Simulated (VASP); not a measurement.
# Cu3Sb (Pm-3m) in VASP: further runs

Runs on Cu3Sb. Level: PBEsol+D3(BJ). Tasks: single point.

Program: VASP 6.6.1. These are calculated values, not measurements. Logs are shortened: lines on timing, memory, paths and dates and some standing lists are left out, and cuts for length are marked.

### Step 1. The cell of the first run

It takes space group Pm-3m (No. 221, cubic). Conventional cell: a = 3.735 Å, b = 3.735 Å, c = 3.735 Å, α = 90.00°, β = 90.00°, γ = 90.00°. Cu (site symmetry 4/mmm) has 8 Cu at 2.64 Å and 4 Sb at 2.64 Å within 3.5 Å. Sb (site symmetry m-3m) has 12 Cu at 2.64 Å within 3.5 Å.

### Step 2. Single point, PBEsol+D3(BJ)

The input, INCAR:

```
PREC     = Accurate       # precision mode
ENCUT    = 520            # plane-wave cutoff, eV
EDIFF    = 1E-6           # SCF threshold, eV
ISMEAR   = 1              # smearing method
SIGMA    = 0.15           # smearing width, eV
LREAL    = F              # projectors in reciprocal space
LASPH    = T              # aspherical terms in the spheres
NELM     = 100            # most SCF steps
ALGO     = Normal         # electronic algorithm
ISIF     = 2              # what is computed and relaxed
LWAVE    = F              # write WAVECAR
LCHARG   = F              # write CHGCAR
GGA      = PS             # functional
IVDW     = 12             # dispersion correction
NBANDS   = 27             # bands
```

The input, KPOINTS:

```
regular mesh
0
Gamma
  6 6 6
```

The input, POSCAR:

```
Cu3Sb
1.0
    3.7347584531      0.0000000000      0.0000000000
    0.0000000000      3.7347584531      0.0000000000
    0.0000000000      0.0000000000      3.7347584531
Cu Sb
3 1
Direct
    0.5000000000      0.5000000000      0.0000000000
    0.5000000000      0.0000000000      0.5000000000
    0.0000000000      0.5000000000      0.5000000000
    0.0000000000      0.0000000000      0.0000000000
```

Potentials or basis: VASP PAW PBE potentials, release 64 (Cu, Sb).

Launch:

```bash
$ cat potpaw_PBE.64/Cu/POTCAR potpaw_PBE.64/Sb/POTCAR > POTCAR
$ mpirun -np 1 vasp_std > vasp.out
```

OUTCAR:

```text
PREC = Accurate
   ENCUT = 520
   EDIFF = 1E-6
   ISMEAR = 1
   LREAL = F
   LASPH = T
   NELM = 100
   ISIF = 2
   GGA = PS
   IVDW = 12
 IVDW          = 12

 ion  position               nearest neighbor table
   1  0.500  0.500  0.000-   2 2.64   3 2.64   4 2.64   2 2.64   3 2.64   2 2.64   4 2.64   2 2.64
                             3 2.64   4 2.64   3 2.64   4 2.64
   2  0.500  0.000  0.500-   1 2.64   3 2.64   4 2.64   1 2.64   4 2.64   1 2.64   3 2.64   1 2.64
                             3 2.64   4 2.64   4 2.64   3 2.64
   3  0.000  0.500  0.500-   1 2.64   2 2.64   4 2.64   1 2.64   4 2.64   2 2.64   4 2.64   4 2.64
                             1 2.64   2 2.64   1 2.64   2 2.64
   4  0.000  0.000  0.000-   1 2.64   2 2.64   3 2.64   2 2.64   3 2.64   1 2.64   3 2.64   3 2.64
                             1 2.64   2 2.64   2 2.64   1 2.64

  LATTYP: Found a simple cubic cell.
 ALAT       =     3.7347584531

  Lattice vectors:

 A1 = (   3.7347584531,   0.0000000000,   0.0000000000)
 A2 = (   0.0000000000,   3.7347584531,   0.0000000000)
 A3 = (   0.0000000000,   0.0000000000,   3.7347584531)

Analysis of symmetry for initial positions (statically):
=====================================================================
 Subroutine PRICEL returns:
 Original cell was already a primitive cell.

 Routine SETGRP: Setting up the symmetry group for a
 simple cubic supercell.

 Subroutine GETGRP returns: Found 48 space group operations
 (whereof 48 operations were pure point group operations)
 out of a pool of 48 trial point group operations.

The static configuration has the point symmetry O_h .

Analysis of symmetry for dynamics (positions and initial velocities):
=====================================================================
 Subroutine PRICEL returns:
 Original cell was already a primitive cell.

 Routine SETGRP: Setting up the symmetry group for a
 simple cubic supercell.

 Subroutine GETGRP returns: Found 48 space group operations
 (whereof 48 operations were pure point group operations)
 out of a pool of 48 trial point group operations.

The dynamic configuration has the point symmetry O_h .

 Subroutine INISYM returns: Found 48 space group operations
 (whereof 48 operations are pure point group operations),
 and found     1 'primitive' translations

----------------------------------------------------------------------------------------

                                     Primitive cell

  volume of cell :      52.0940

  direct lattice vectors                    reciprocal lattice vectors
     3.734758453  0.000000000  0.000000000     0.267754933  0.000000000  0.000000000
     0.000000000  3.734758453  0.000000000     0.000000000  0.267754933  0.000000000
     0.000000000  0.000000000  3.734758453     0.000000000  0.000000000  0.267754933

  length of vectors
     3.734758453  3.734758453  3.734758453     0.267754933  0.267754933  0.267754933

  position of ions in fractional coordinates (direct lattice)
     0.500000000  0.500000000  0.000000000
     0.500000000  0.000000000  0.500000000
     0.000000000  0.500000000  0.500000000
     0.000000000  0.000000000  0.000000000

  ion indices of the primitive-cell ions
   primitive index   ion index
                 1           1
                 2           2
                 3           3
                 4           4

----------------------------------------------------------------------------------------

 KPOINTS: regular mesh

Automatic generation of k-mesh.
 Grid dimensions read from file:
 generate k-points for:    6    6    6

 Generating k-lattice:

  Cartesian coordinates                     Fractional coordinates (reciprocal lattice)
     0.044625822  0.000000000  0.000000000     0.166666667  0.000000000  0.000000000
     0.000000000  0.044625822  0.000000000     0.000000000  0.166666667  0.000000000
     0.000000000  0.000000000  0.044625822     0.000000000  0.000000000  0.166666667

  Length of vectors
     0.044625822  0.044625822  0.044625822

  Shift w.r.t. Gamma in fractional coordinates (k-lattice)
     0.000000000  0.000000000  0.000000000

 Subroutine IBZKPT returns following result:
 ===========================================

 Found     20 irreducible k-points:

 Following reciprocal coordinates:
            Coordinates               Weight
  0.000000  0.000000  0.000000      1.000000
  0.166667  0.000000  0.000000      6.000000
  0.333333  0.000000  0.000000      6.000000
  0.500000  0.000000  0.000000      3.000000
  0.166667  0.166667  0.000000     12.000000
  0.333333  0.166667  0.000000     24.000000
[... 12 lines left out ...]
  0.500000  0.500000  0.333333      6.000000
  0.500000  0.500000  0.500000      1.000000
   k-points           NKPTS =     20   k-points in BZ     NKDIM =     20   number of bands    NBANDS=     27
   number of dos      NEDOS =    301   number of ions     NIONS =      4
   total plane-waves  NPLWV =  21952
   dimension x,y,z NGX =    28 NGY =   28 NGZ =   28
   dimension x,y,z NGXF=    56 NGYF=   56 NGZF=   56
   ions per type =               3   1
   NGX,Y,Z   is equivalent  to a cutoff of  12.46, 12.46, 12.46 a.u.
   NGXF,Y,Z  is equivalent  to a cutoff of  24.93, 24.93, 24.93 a.u.
 SYSTEM =  unknown system
   PREC   = accura    normal or accurate (medium, high low for compatibility)
   ISTART =      0    job   : 0-new  1-cont  2-samecut
   ICHARG =      2    charge: 1-file 2-atom 10-const
   ISPIN  =      1    spin polarized calculation?
   LNONCOLLINEAR =      F non collinear calculations
   LSORBIT =      F    spin-orbit coupling
   LASPH  =      T    aspherical Exc in radial PAW
   ENCUT  =  520.0 eV  38.22 Ry    6.18 a.u.   6.94  6.94  6.94*2*pi/ulx,y,z
   NELM   =    100;   NELMIN=  2; NELMDL= -5     # of ELM steps
   EDIFF  = 0.1E-05   stopping-criterion for ELM
   LREAL  =      F    real-space projection
   EDIFFG = 0.1E-04   stopping-criterion for IOM
   NSW    =      0    number of steps for IOM
   IBRION =     -1    ionic relax: 0-MD 1-quasi-New 2-CG
   NFREE  =      0    steps in history (QN), initial steepest desc. (CG)
   ISIF   =      2    stress and relaxation
   ISYM   =      2    0-nonsym 1-usesym 2-fastsym
   POTIM  = 0.5000    time-step for ionic-motion
   TEBEG  =    0.0;   TEEND  =   0.0 temperature during run
   PSTRESS=    0.0 pullay stress
   NELECT =      38.0000    total number of electrons
   NUPDOWN=      -1.0000    fix difference up-down
   EMIN   =  10.00;   EMAX   =-10.00  energy-range for DOS
   EFERMI =   0.00;   METHOD = LEGACY
   ISMEAR =     1;   SIGMA  =   0.15  broadening in eV -4-tet -1-fermi 0-gaus
   EFERMI_NEDOS =   21; number of points for ismear=-14 and -15
   IALGO  =     38    algorithm
   IMIX   =      4    mixing-type and parameters
     AMIX     =   0.40;   BMIX     =  1.00
     AMIX_MAG =   1.60;   BMIX_MAG =  1.00
  volume/ion in A,a.u.               =      13.02        87.89
  Fermi-wavevector in a.u.,A,eV,Ry     =   1.473692  2.784875 29.548715  2.171769
  Thomas-Fermi vector in A             =   2.588555
   LORBIT       =      0    0 simple, 1 ext, 2 COOP (PROOUT), +10 PAW based schemes
   GGA     = PS    functional components
   LHFCALC =     F    Hartree Fock is set to
   AEXX    =    0.0000 exact exchange contribution
   IVDW    =    12    specifies the selected vdW correction
   LEPSILON=     F    determine dielectric tensor
   LRPA    =     F    only Hartree local field effects (RPA)
 non-spin polarized calculation
 Methfessel and Paxton  Order N= 1 SIGMA  =   0.15
  energy-cutoff  :      520.00
  volume of cell :       52.09
 maximum number of plane-waves:      1418
 NGX is ok and might be reduce to    28
   NGX = 13   NGY = 13   NGZ = 13

 number of electron      38.0000067 magnetization

 Free energy of the ion-electron system (eV)
  ---------------------------------------------------
  ext. energy  EPLUGINS =         0.00000000
  ---------------------------------------------------
  free energy    TOTEN  =       -17.01007774 eV

  energy without entropy =      -17.00691305  energy(sigma->0) =      -17.00902284

 E-fermi :  10.7590     XC(G=0): -12.7912

 val. band max:       10.7505858650   @ k =   0.5000   0.3333   0.1667
 cond. band min:      10.8504790377   @ k =   0.3333   0.3333   0.1667
 fundamental gap:      0.0998931727
 Fermi energy:        10.7589593338

 k-point     1 :       0.0000    0.0000    0.0000
  band No.  band energies     occupation
      1      -3.0127      2.00000
      2       4.8655      2.00000
      3       5.5617      2.00000
      4       5.5617      2.00000
      5       5.9060      2.00000
      6       5.9060      2.00000
[... 19 lines left out ...]
     26      19.8621      0.00000
     27      19.8621      0.00000

 k-point     2 :       0.1667    0.0000    0.0000
  band No.  band energies     occupation
      1      -2.7381      2.00000
      2       4.5459      2.00000
      3       5.2258      2.00000
      4       5.7190      2.00000
      5       5.8278      2.00000
      6       5.8278      2.00000
[... 19 lines left out ...]
     26      18.7349      0.00000
     27      19.7720      0.00000

 k-point     3 :       0.3333    0.0000    0.0000
  band No.  band energies     occupation
      1      -1.9997      2.00000
      2       2.7463      2.00000
      3       5.4574      2.00000
      4       5.6177      2.00000
      5       5.6177      2.00000
      6       6.0714      2.00000
[... 19 lines left out ...]
     26      19.5106      0.00000
     27      20.8855      0.00000

 k-point     4 :       0.5000    0.0000    0.0000
  band No.  band energies     occupation
      1      -1.4043      2.00000
      2       1.6625      2.00000
      3       5.5078      2.00000
      4       5.5078      2.00000
      5       5.6503      2.00000
      6       6.1442      2.00000
[... 19 lines left out ...]
     26      22.0628      0.00000
     27      22.0628      0.00000
[... 396 lines left out ...]
      4       5.2567      2.00000
      5       5.6956      2.00000
      6       6.0104      2.00000
[... 19 lines left out ...]
     26      23.1556      0.00000
     27      23.9238      0.00000

 k-point    19 :       0.5000    0.5000    0.3333
  band No.  band energies     occupation
      1       0.2423      2.00000
      2       4.2195      2.00000
      3       4.2195      2.00000
      4       5.2773      2.00000
      5       5.3741      2.00000
      6       6.0042      2.00000
[... 19 lines left out ...]
     26      24.1192      0.00000
     27      25.0875      0.00000

 k-point    20 :       0.5000    0.5000    0.5000
  band No.  band energies     occupation
      1       0.3959      2.00000
      2       5.2333      2.00000
      3       5.2333      2.00000
      4       5.2333      2.00000
      5       5.2981      2.00000
      6       5.2981      2.00000
[... 19 lines left out ...]
     26      25.0182      0.00000
     27      26.1099      0.00000

------------------------ aborting loop because EDIFF is reached ----------------------------------------

 Edisp (eV)   -2.39655

 E8    (eV) :    -1.5923

  FORCE on cell =-STRESS in cart. coord.  units (eV):
  Direction    XX          YY          ZZ          XY          YZ          ZX
  --------------------------------------------------------------------------------------
  -------------------------------------------------------------------------------------
  Total       2.15562     2.15562     2.15562     0.00000     0.00000     0.00000
  in kB      66.29705    66.29705    66.29705     0.00000     0.00000     0.00000
  external pressure =       66.30 kB  Pullay stress =        0.00 kB

 VOLUME and BASIS-vectors are now :
 -----------------------------------------------------------------------------
  energy-cutoff  :      520.00
  volume of cell :       52.09
      direct lattice vectors                 reciprocal lattice vectors
     3.734758453  0.000000000  0.000000000     0.267754933  0.000000000  0.000000000
     0.000000000  3.734758453  0.000000000     0.000000000  0.267754933  0.000000000
     0.000000000  0.000000000  3.734758453     0.000000000  0.000000000  0.267754933

 POSITION                                       TOTAL-FORCE (eV/Angst)
 -----------------------------------------------------------------------------------
      1.86738      1.86738      0.00000         0.000000      0.000000      0.000000
      1.86738      0.00000      1.86738         0.000000      0.000000      0.000000
      0.00000      1.86738      1.86738         0.000000      0.000000      0.000000
      0.00000      0.00000      0.00000         0.000000      0.000000      0.000000
 -----------------------------------------------------------------------------------
    total drift:                                0.000000      0.000000      0.000000

  FREE ENERGIE OF THE ION-ELECTRON SYSTEM (eV)
  ---------------------------------------------------
  free  energy   TOTEN  =       -19.4066298913 eV

  energy  without entropy=      -19.4034651920  energy(sigma->0) =      -19.40557499
```

It took 16 s on 1 thread of Intel Xeon Platinum 8488C (Sapphire Rapids), shared host; peak memory 0.18 GiB.

What came out:

| Property | Result |
| --- | --- |
| Free energy | -19.4066 eV |
| Pressure | 6.6 GPa |
| Band gap on the k mesh | zero (bands 19 and 20 overlap by 2.84 eV) |
| Dispersion energy per atom | -0.599 eV |

Levels at points of the mesh, in eV from the Fermi level:
| k point | band 15 | band 16 | band 17 | band 18 | band 19 | band 20 | band 21 | band 22 | band 23 | band 24 |
| --- | --- | --- | --- | --- | --- | --- | --- | --- | --- | --- |
| (0.00, 0.00, 0.00) | -2.91 | -2.79 | -2.56 | -2.56 | -2.56 | 1.01 | 3.37 | 3.37 | 7.79 | 7.79 |
| (0.50, 0.00, 0.00) | -3.39 | -2.97 | -2.56 | 0.85 | 0.85 | 1.99 | 3.03 | 3.03 | 3.93 | 4.50 |
| (0.50, 0.50, 0.00) | -3.41 | -3.21 | -3.19 | -2.09 | -2.09 | 2.86 | 4.07 | 5.56 | 5.56 | 6.60 |
| (0.50, 0.50, 0.50) | -3.41 | -2.72 | -2.72 | -2.72 | -2.19 | -1.98 | 0.82 | 0.82 | 0.82 | 14.26 |

Caveat: three body term missing; the cell stands under pressure; the PAW data sets were made with another functional, which shifts forces and pressure a little; spin-orbit coupling is left out, which moves the levels of the heavy elements.

### Step 3. Single point, PBEsol+D3(BJ)

This run uses another cell than the first one, of 13.62 Å³/atom.

The input, INCAR:

```
SYSTEM = Cu3Sb
ALGO = Normal
EDIFF = 1E-6
ENCUT = 520
GGA = PS
ISIF = 2
ISMEAR = 1
IVDW = 12
LASPH = .TRUE.
LCHARG = .TRUE.
LELF = .TRUE.
LREAL = .FALSE.
LVHAR = .TRUE.
LWAVE = .FALSE.
NBANDS = 27
NELM = 80
PREC = Accurate
SIGMA = 0.15
```

The input, KPOINTS:

```
k-points
0
G
  6 6 6
  0 0 0
```

The input, POSCAR:

```
Cu3Sb
1.0
    3.7905093360      0.0000000000      0.0000000000
    0.0000000000      3.7905093360      0.0000000000
    0.0000000000      0.0000000000      3.7905093360
Cu Sb
3 1
Direct
    0.5000000000      0.5000000000      0.0000000000
    0.5000000000      0.0000000000      0.5000000000
    0.0000000000      0.5000000000      0.5000000000
    0.0000000000      0.0000000000      0.0000000000
```

Potentials or basis: VASP PAW PBE potentials, release 64 (Cu, Sb).

Launch:

```bash
$ cat potpaw_PBE.64/Cu/POTCAR potpaw_PBE.64/Sb/POTCAR > POTCAR
$ mpirun -np 1 vasp_std > vasp.out
```

Wall time 16 s (1 thread of Intel Xeon Platinum 8488C (Sapphire Rapids), shared host); peak memory 0.18 GiB.

The run converged. Its results:

```yaml
Free_energy: -19.4485 eV
Pressure: -0.5 GPa
Band_gap_on_the_k_mesh: zero (bands 19 and 20 overlap by 2.78 eV)
Dispersion_energy_per_atom: -0.573 eV
```

Levels at points of the mesh, in eV from the Fermi level:
| k point | band 15 | band 16 | band 17 | band 18 | band 19 | band 20 | band 21 | band 22 | band 23 | band 24 |
| --- | --- | --- | --- | --- | --- | --- | --- | --- | --- | --- |
| (0.00, 0.00, 0.00) | -2.70 | -2.61 | -2.40 | -2.40 | -2.40 | 0.80 | 3.31 | 3.31 | 7.63 | 7.63 |
| (0.50, 0.00, 0.00) | -3.17 | -2.79 | -2.40 | 0.86 | 0.86 | 1.80 | 3.07 | 3.07 | 3.96 | 4.42 |
| (0.50, 0.50, 0.00) | -3.19 | -3.02 | -2.99 | -1.96 | -1.96 | 2.74 | 3.97 | 5.52 | 5.52 | 6.42 |
| (0.50, 0.50, 0.50) | -3.19 | -2.55 | -2.55 | -2.55 | -1.96 | -1.92 | 0.81 | 0.81 | 0.81 | 13.86 |

Caveat: three body term missing; the PAW data sets were made with another functional, which shifts forces and pressure a little; spin-orbit coupling is left out, which moves the levels of the heavy elements.
